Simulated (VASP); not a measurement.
# CoOs (P-6m2) in VASP: notebook

The runs below take CoOs through single point, with PBEsol.

Everything below comes from runs of VASP 6.6.1. Logs are shortened: lines on timing, memory, paths and dates and some standing lists are left out, and cuts for length are marked.

**1. The cell of the first run**

The structure is hexagonal, space group P-6m2 (No. 187). Conventional cell: a = 2.671 Å, b = 2.671 Å, c = 4.117 Å, α = 90.00°, β = 90.00°, γ = 120.00°. Within 3.4 Å of Co (site symmetry -6m2) lie 6 Os at 2.57 Å and 6 Co at 2.67 Å. Os (site symmetry -6m2) has 6 Co at 2.57 Å and 6 Os at 2.67 Å within 3.4 Å.

**2. Single point, PBEsol, collinear spin, ferromagnetic start**

Input file INCAR:

```
SYSTEM = CoOs
ALGO = Normal
EDIFF = 1E-6
ENCUT = 520
GGA = PS
ISIF = 2
ISMEAR = -1
ISPIN = 2
LASPH = .TRUE.
LCHARG = .FALSE.
LMAXMIX = 4
LORBIT = 11
LREAL = .FALSE.
LWAVE = .FALSE.
MAGMOM = 0.16 0
NBANDS = 20
NELM = 150
NUPDOWN = 0.16
PREC = Accurate
SIGMA = 0.1
```

Input file KPOINTS:

```
k-points
0
G
  14 14 8
  0 0 0
```

Input file POSCAR:

```
CoOs
1.0
    2.6712738749      0.0000000000      0.0000000000
   -1.3356369374      2.3133910361      0.0000000000
    0.0000000000      0.0000000000      4.1165570000
Co Os
1 1
Direct
    0.6666666667      0.3333333333      0.5000000000
    0.3333333333      0.6666666667      0.0000000000
```

Potentials or basis: VASP PAW PBE potentials, release 64 (Co, Os).

The run is started by

```console
cat potpaw_PBE.64/Co/POTCAR potpaw_PBE.64/Os/POTCAR > POTCAR
mpirun -np 1 vasp_std > vasp.out
```

OUTCAR:

```text
SYSTEM = CoOs
   EDIFF = 1E-6
   ENCUT = 520
   GGA = PS
   ISIF = 2
   ISMEAR = -1
   ISPIN = 2
   LASPH = .TRUE.
   LORBIT = 11
   LREAL = .FALSE.
   NELM = 150
   NUPDOWN = 0.16
   PREC = Accurate

 ion  position               nearest neighbor table
   1  0.667  0.333  0.500-   2 2.57   2 2.57   2 2.57   2 2.57   2 2.57   2 2.57
   2  0.333  0.667  0.000-   1 2.57   1 2.57   1 2.57   1 2.57   1 2.57   1 2.57

  LATTYP: Found a hexagonal cell.
 ALAT       =     2.6712738749
 C/A-ratio  =     1.5410464044

  Lattice vectors:

 A1 = (   2.6712738749,   0.0000000000,   0.0000000000)
 A2 = (  -1.3356369374,   2.3133910361,   0.0000000000)
 A3 = (   0.0000000000,   0.0000000000,   4.1165570000)

Analysis of symmetry for initial positions (statically):
=====================================================================
 Subroutine PRICEL returns:
 Original cell was already a primitive cell.

 Routine SETGRP: Setting up the symmetry group for a
 hexagonal supercell.

 Subroutine GETGRP returns: Found 12 space group operations
 (whereof 12 operations were pure point group operations)
 out of a pool of 24 trial point group operations.

The static configuration has the point symmetry D_3h.

Analysis of symmetry for dynamics (positions and initial velocities):
=====================================================================
 Subroutine PRICEL returns:
 Original cell was already a primitive cell.

 Routine SETGRP: Setting up the symmetry group for a
 hexagonal supercell.

 Subroutine GETGRP returns: Found 12 space group operations
 (whereof 12 operations were pure point group operations)
 out of a pool of 24 trial point group operations.

The dynamic configuration has the point symmetry D_3h.

Analysis of structural, dynamic, and magnetic symmetry:
=====================================================================
 Subroutine PRICEL returns:
 Original cell was already a primitive cell.

 Routine SETGRP: Setting up the symmetry group for a
 hexagonal supercell.

 Subroutine GETGRP returns: Found 12 space group operations
 (whereof 12 operations were pure point group operations)
 out of a pool of 24 trial point group operations.

The overall configuration has the point symmetry D_3h.

 Subroutine INISYM returns: Found 12 space group operations
 (whereof 12 operations are pure point group operations),
 and found     1 'primitive' translations

----------------------------------------------------------------------------------------

                                     Primitive cell

  volume of cell :      25.4391

  direct lattice vectors                    reciprocal lattice vectors
     2.671273875  0.000000000  0.000000000     0.374353229  0.216132937  0.000000000
    -1.335636937  2.313391036  0.000000000     0.000000000  0.432265875  0.000000000
     0.000000000  0.000000000  4.116557000     0.000000000  0.000000000  0.242921451

  length of vectors
     2.671273875  2.671273875  4.116557000     0.432265875  0.432265875  0.242921451

  position of ions in fractional coordinates (direct lattice)
     0.666666667  0.333333333  0.500000000
     0.333333333  0.666666667  0.000000000

  ion indices of the primitive-cell ions
   primitive index   ion index
                 1           1
                 2           2

----------------------------------------------------------------------------------------

 KPOINTS: k-points

Automatic generation of k-mesh.
 Grid dimensions read from file:
 generate k-points for:   14   14    8

 Generating k-lattice:

  Cartesian coordinates                     Fractional coordinates (reciprocal lattice)
     0.026739516  0.015438067  0.000000000     0.071428571  0.000000000  0.000000000
     0.000000000  0.030876134  0.000000000     0.000000000  0.071428571  0.000000000
     0.000000000  0.000000000  0.030365181     0.000000000  0.000000000  0.125000000

  Length of vectors
     0.030876134  0.030876134  0.030365181

  Shift w.r.t. Gamma in fractional coordinates (k-lattice)
     0.000000000  0.000000000  0.000000000

 Subroutine IBZKPT returns following result:
 ===========================================

 Found    120 irreducible k-points:

 Following reciprocal coordinates:
            Coordinates               Weight
  0.000000  0.000000  0.000000      1.000000
  0.071429  0.000000  0.000000      6.000000
  0.142857  0.000000  0.000000      6.000000
  0.214286  0.000000  0.000000      6.000000
  0.285714 -0.000000  0.000000      6.000000
  0.357143  0.000000  0.000000      6.000000
[... 16 lines left out ...]
  0.285714  0.285714  0.000000      6.000000
  0.357143  0.285714  0.000000      6.000000
 [... further k-points ...]
   k-points           NKPTS =    120   k-points in BZ     NKDIM =    120   number of bands    NBANDS=     20
   number of dos      NEDOS =    301   number of ions     NIONS =      2
   total plane-waves  NPLWV =  12800
   dimension x,y,z NGX =    20 NGY =   20 NGZ =   32
   dimension x,y,z NGXF=    40 NGYF=   40 NGZF=   64
   ions per type =               1   1
   NGX,Y,Z   is equivalent  to a cutoff of  12.45, 12.45, 12.92 a.u.
   NGXF,Y,Z  is equivalent  to a cutoff of  24.89, 24.89, 25.85 a.u.
 SYSTEM =  CoOs
   PREC   = accura    normal or accurate (medium, high low for compatibility)
   ISTART =      0    job   : 0-new  1-cont  2-samecut
   ICHARG =      2    charge: 1-file 2-atom 10-const
   ISPIN  =      2    spin polarized calculation?
   LNONCOLLINEAR =      F non collinear calculations
   LSORBIT =      F    spin-orbit coupling
   LASPH  =      T    aspherical Exc in radial PAW
   ENCUT  =  520.0 eV  38.22 Ry    6.18 a.u.   4.97  4.97  7.65*2*pi/ulx,y,z
   NELM   =    150;   NELMIN=  2; NELMDL= -5     # of ELM steps
   EDIFF  = 0.1E-05   stopping-criterion for ELM
   LREAL  =      F    real-space projection
   EDIFFG = 0.1E-04   stopping-criterion for IOM
   NSW    =      0    number of steps for IOM
   IBRION =     -1    ionic relax: 0-MD 1-quasi-New 2-CG
   NFREE  =      0    steps in history (QN), initial steepest desc. (CG)
   ISIF   =      2    stress and relaxation
   ISYM   =      2    0-nonsym 1-usesym 2-fastsym
   POTIM  = 0.5000    time-step for ionic-motion
   TEBEG  =    0.0;   TEEND  =   0.0 temperature during run
   PSTRESS=    0.0 pullay stress
   NELECT =      17.0000    total number of electrons
   NUPDOWN=       0.1600    fix difference up-down
   EMIN   =  10.00;   EMAX   =-10.00  energy-range for DOS
   EFERMI =   0.00;   METHOD = LEGACY
   ISMEAR =    -1;   SIGMA  =   0.10  broadening in eV -4-tet -1-fermi 0-gaus
   EFERMI_NEDOS =   21; number of points for ismear=-14 and -15
   IALGO  =     38    algorithm
   IMIX   =      4    mixing-type and parameters
     AMIX     =   0.40;   BMIX     =  1.00
     AMIX_MAG =   1.60;   BMIX_MAG =  1.00
  volume/ion in A,a.u.               =      12.72        85.84
  Fermi-wavevector in a.u.,A,eV,Ry     =   1.431278  2.704723 27.872299  2.048556
  Thomas-Fermi vector in A             =   2.551032
   LORBIT       =     11    0 simple, 1 ext, 2 COOP (PROOUT), +10 PAW based schemes
   GGA     = PS    functional components
   LHFCALC =     F    Hartree Fock is set to
   AEXX    =    0.0000 exact exchange contribution
   IVDW    =     0    specifies the selected vdW correction
   LEPSILON=     F    determine dielectric tensor
   LRPA    =     F    only Hartree local field effects (RPA)
 spin polarized calculation
  energy-cutoff  :      520.00
  volume of cell :       25.44
 maximum number of plane-waves:       703
 NGX is ok and might be reduce to    20
   NGX =  9   NGY =  9   NGZ = 15

 number of electron      17.0000002 magnetization       0.1600000

 Free energy of the ion-electron system (eV)
  ---------------------------------------------------
  ext. energy  EPLUGINS =         0.00000000
  ---------------------------------------------------
  free energy    TOTEN  =       -19.69645526 eV

  energy without entropy =      -19.60185472  energy(sigma->0) =      -19.64915499

 E-fermi :   9.2696     XC(G=0): -13.7562

 val. band max:        9.2473109524   @ k =   0.2143   0.2143   0.2500
 cond. band min:       9.2367399629   @ k =   0.4286   0.0000   0.5000
 fundamental gap:     -0.0105709895
 Fermi energy:         9.2360388054

 spin component 1

 k-point     1 :       0.0000    0.0000    0.0000
  band No.  band energies     occupation
      1      -0.7559      1.00000
      2       2.9081      1.00000
      3       6.6260      1.00000
      4       6.6260      1.00000
      5       7.3160      1.00000
      6       7.7069      1.00000
[... 12 lines left out ...]
     19      33.4519      0.00000
     20      33.4520      0.00000

 k-point     2 :       0.0714    0.0000    0.0000
  band No.  band energies     occupation
      1      -0.5497      1.00000
      2       3.0516      1.00000
      3       6.3668      1.00000
      4       6.8115      1.00000
      5       7.4590      1.00000
      6       7.6247      1.00000
[... 498 lines left out ...]
 k-point    24 :       0.3571    0.2857    0.0000
  band No.  band energies     occupation
      1       4.2266      1.00000
      2       4.5205      1.00000
      3       5.0298      1.00000
      4       5.4528      1.00000
      5       5.8103      1.00000
      6       7.1627      1.00000
[... 12 lines left out ...]
     19      26.0117      0.00000
     20      38.2613      0.00000

 [... further k-points ...]

 spin component 2

 k-point     1 :       0.0000    0.0000    0.0000
  band No.  band energies     occupation
      1      -0.7600      1.00000
      2       2.9248      1.00000
      3       6.6279      1.00000
      4       6.6279      1.00000
      5       7.4901      1.00000
      6       7.8604      1.00000
[... 12 lines left out ...]
     19      33.4883      0.00000
     20      33.4886      0.00000

 k-point     2 :       0.0714    0.0000    0.0000
  band No.  band energies     occupation
      1      -0.5536      1.00000
      2       3.0689      1.00000
      3       6.3803      1.00000
      4       6.8162      1.00000
      5       7.6177      1.00000
      6       7.7270      1.00000
[... 498 lines left out ...]
 k-point    24 :       0.3571    0.2857    0.0000
  band No.  band energies     occupation
      1       4.2522      1.00000
      2       4.5498      1.00000
      3       5.0775      1.00000
      4       5.4836      1.00000
      5       5.7955      1.00000
      6       7.2966      1.00000
[... 12 lines left out ...]
     19      26.0239      0.00000
     20      38.2644      0.00000

 [... further k-points ...]
[... 5 lines left out ...]
  --------------------------------------------------------------------------------------
  -------------------------------------------------------------------------------------
  Total       -2.3082825     -2.3082825     -2.2861736     -0.0000000      0.0000000      0.0000000
  in kB     -145.3777480   -145.3777480   -143.9853082     -0.0000000      0.0000000      0.0000000
  external PRESSURE =    -144.9136014 kB  Pullay stress =       0.0000000 kB

 VOLUME and BASIS-vectors are now :
 -----------------------------------------------------------------------------
  energy-cutoff  :      520.00
  volume of cell :       25.44
      direct lattice vectors                 reciprocal lattice vectors
     2.671273875  0.000000000  0.000000000     0.374353229  0.216132937  0.000000000
    -1.335636937  2.313391036  0.000000000     0.000000000  0.432265875  0.000000000
     0.000000000  0.000000000  4.116557000     0.000000000  0.000000000  0.242921451

 POSITION                                       TOTAL-FORCE (eV/Angst)
 -----------------------------------------------------------------------------------
      1.33564      0.77113      2.05828         0.000000      0.000000      0.000000
     -0.00000      1.54226      0.00000        -0.000000     -0.000000      0.000000
 -----------------------------------------------------------------------------------
    total drift:                               -0.000000      0.000000      0.000000

  FREE ENERGIE OF THE ION-ELECTRON SYSTEM (eV)
  ---------------------------------------------------
  free  energy   TOTEN  =       -19.6964552591 eV

  energy  without entropy=      -19.6018547163  energy(sigma->0) =      -19.64915499

 total charge

# of ion       s       p       d       tot
------------------------------------------
    1        0.449   0.529   7.297   8.275
    2        0.689   0.743   5.984   7.416
--------------------------------------------------
tot          1.138   1.272  13.281  15.691

 magnetization (x)

# of ion       s       p       d       tot
------------------------------------------
    1       -0.000  -0.002   0.193   0.191
    2       -0.001  -0.005  -0.022  -0.028
--------------------------------------------------
tot         -0.001  -0.007   0.171   0.163
```

Run time: 95 s. Hardware: 1 thread of Intel Xeon Platinum 8259CL at 2.50GHz (Skylake/Cascade Lake), shared host; peak memory 0.22 GiB.

What came out:

| Item | Value |
| --- | --- |
| Free energy | -19.6965 eV |
| Pressure | -14.5 GPa |
| Net moment | 0.16 μB per cell |
| Site moments | Co +0.19; Os -0.03 μB |
| Valence electrons inside the program's atomic spheres | Co 8.28; Os 7.42 |

Caveat: the PAW data sets were made with another functional, which shifts forces and pressure a little; spin-orbit coupling is left out, which moves the levels of the heavy elements; the total moment is fixed, so each spin has its own Fermi level.

**3. Single point, PBEsol, collinear spin, ferromagnetic start**

INCAR, as its differences from that of step 2:

```diff
@@ -14,6 +14,6 @@
 LWAVE = .FALSE.
-MAGMOM = 0.16 0
+MAGMOM = 0.31 0
 NBANDS = 20
 NELM = 150
-NUPDOWN = 0.16
+NUPDOWN = 0.31
 PREC = Accurate
```

KPOINTS is that of step 2.

POSCAR is that of step 2.

Potentials or basis: VASP PAW PBE potentials, release 64 (Co, Os).

The run is started by

```console
cat potpaw_PBE.64/Co/POTCAR potpaw_PBE.64/Os/POTCAR > POTCAR
mpirun -np 1 vasp_std > vasp.out
```

Run time: 98 s. Hardware: 1 thread of Intel Xeon Platinum 8259CL at 2.50GHz (Skylake/Cascade Lake), shared host; peak memory 0.22 GiB.

It converged, with:

- Free energy: -19.6998 eV
- Pressure: -14.2 GPa
- Net moment: 0.31 μB per cell
- Site moments: Co +0.36; Os -0.04 μB
- Valence electrons inside the program's atomic spheres: Co 8.28; Os 7.42

Stress tensor (GPa, compression positive):
```
-14.27   0.00   0.00
  0.00 -14.27   0.00
  0.00   0.00 -14.15
```

Caveat: the PAW data sets were made with another functional, which shifts forces and pressure a little; spin-orbit coupling is left out, which moves the levels of the heavy elements; the total moment is fixed, so each spin has its own Fermi level.
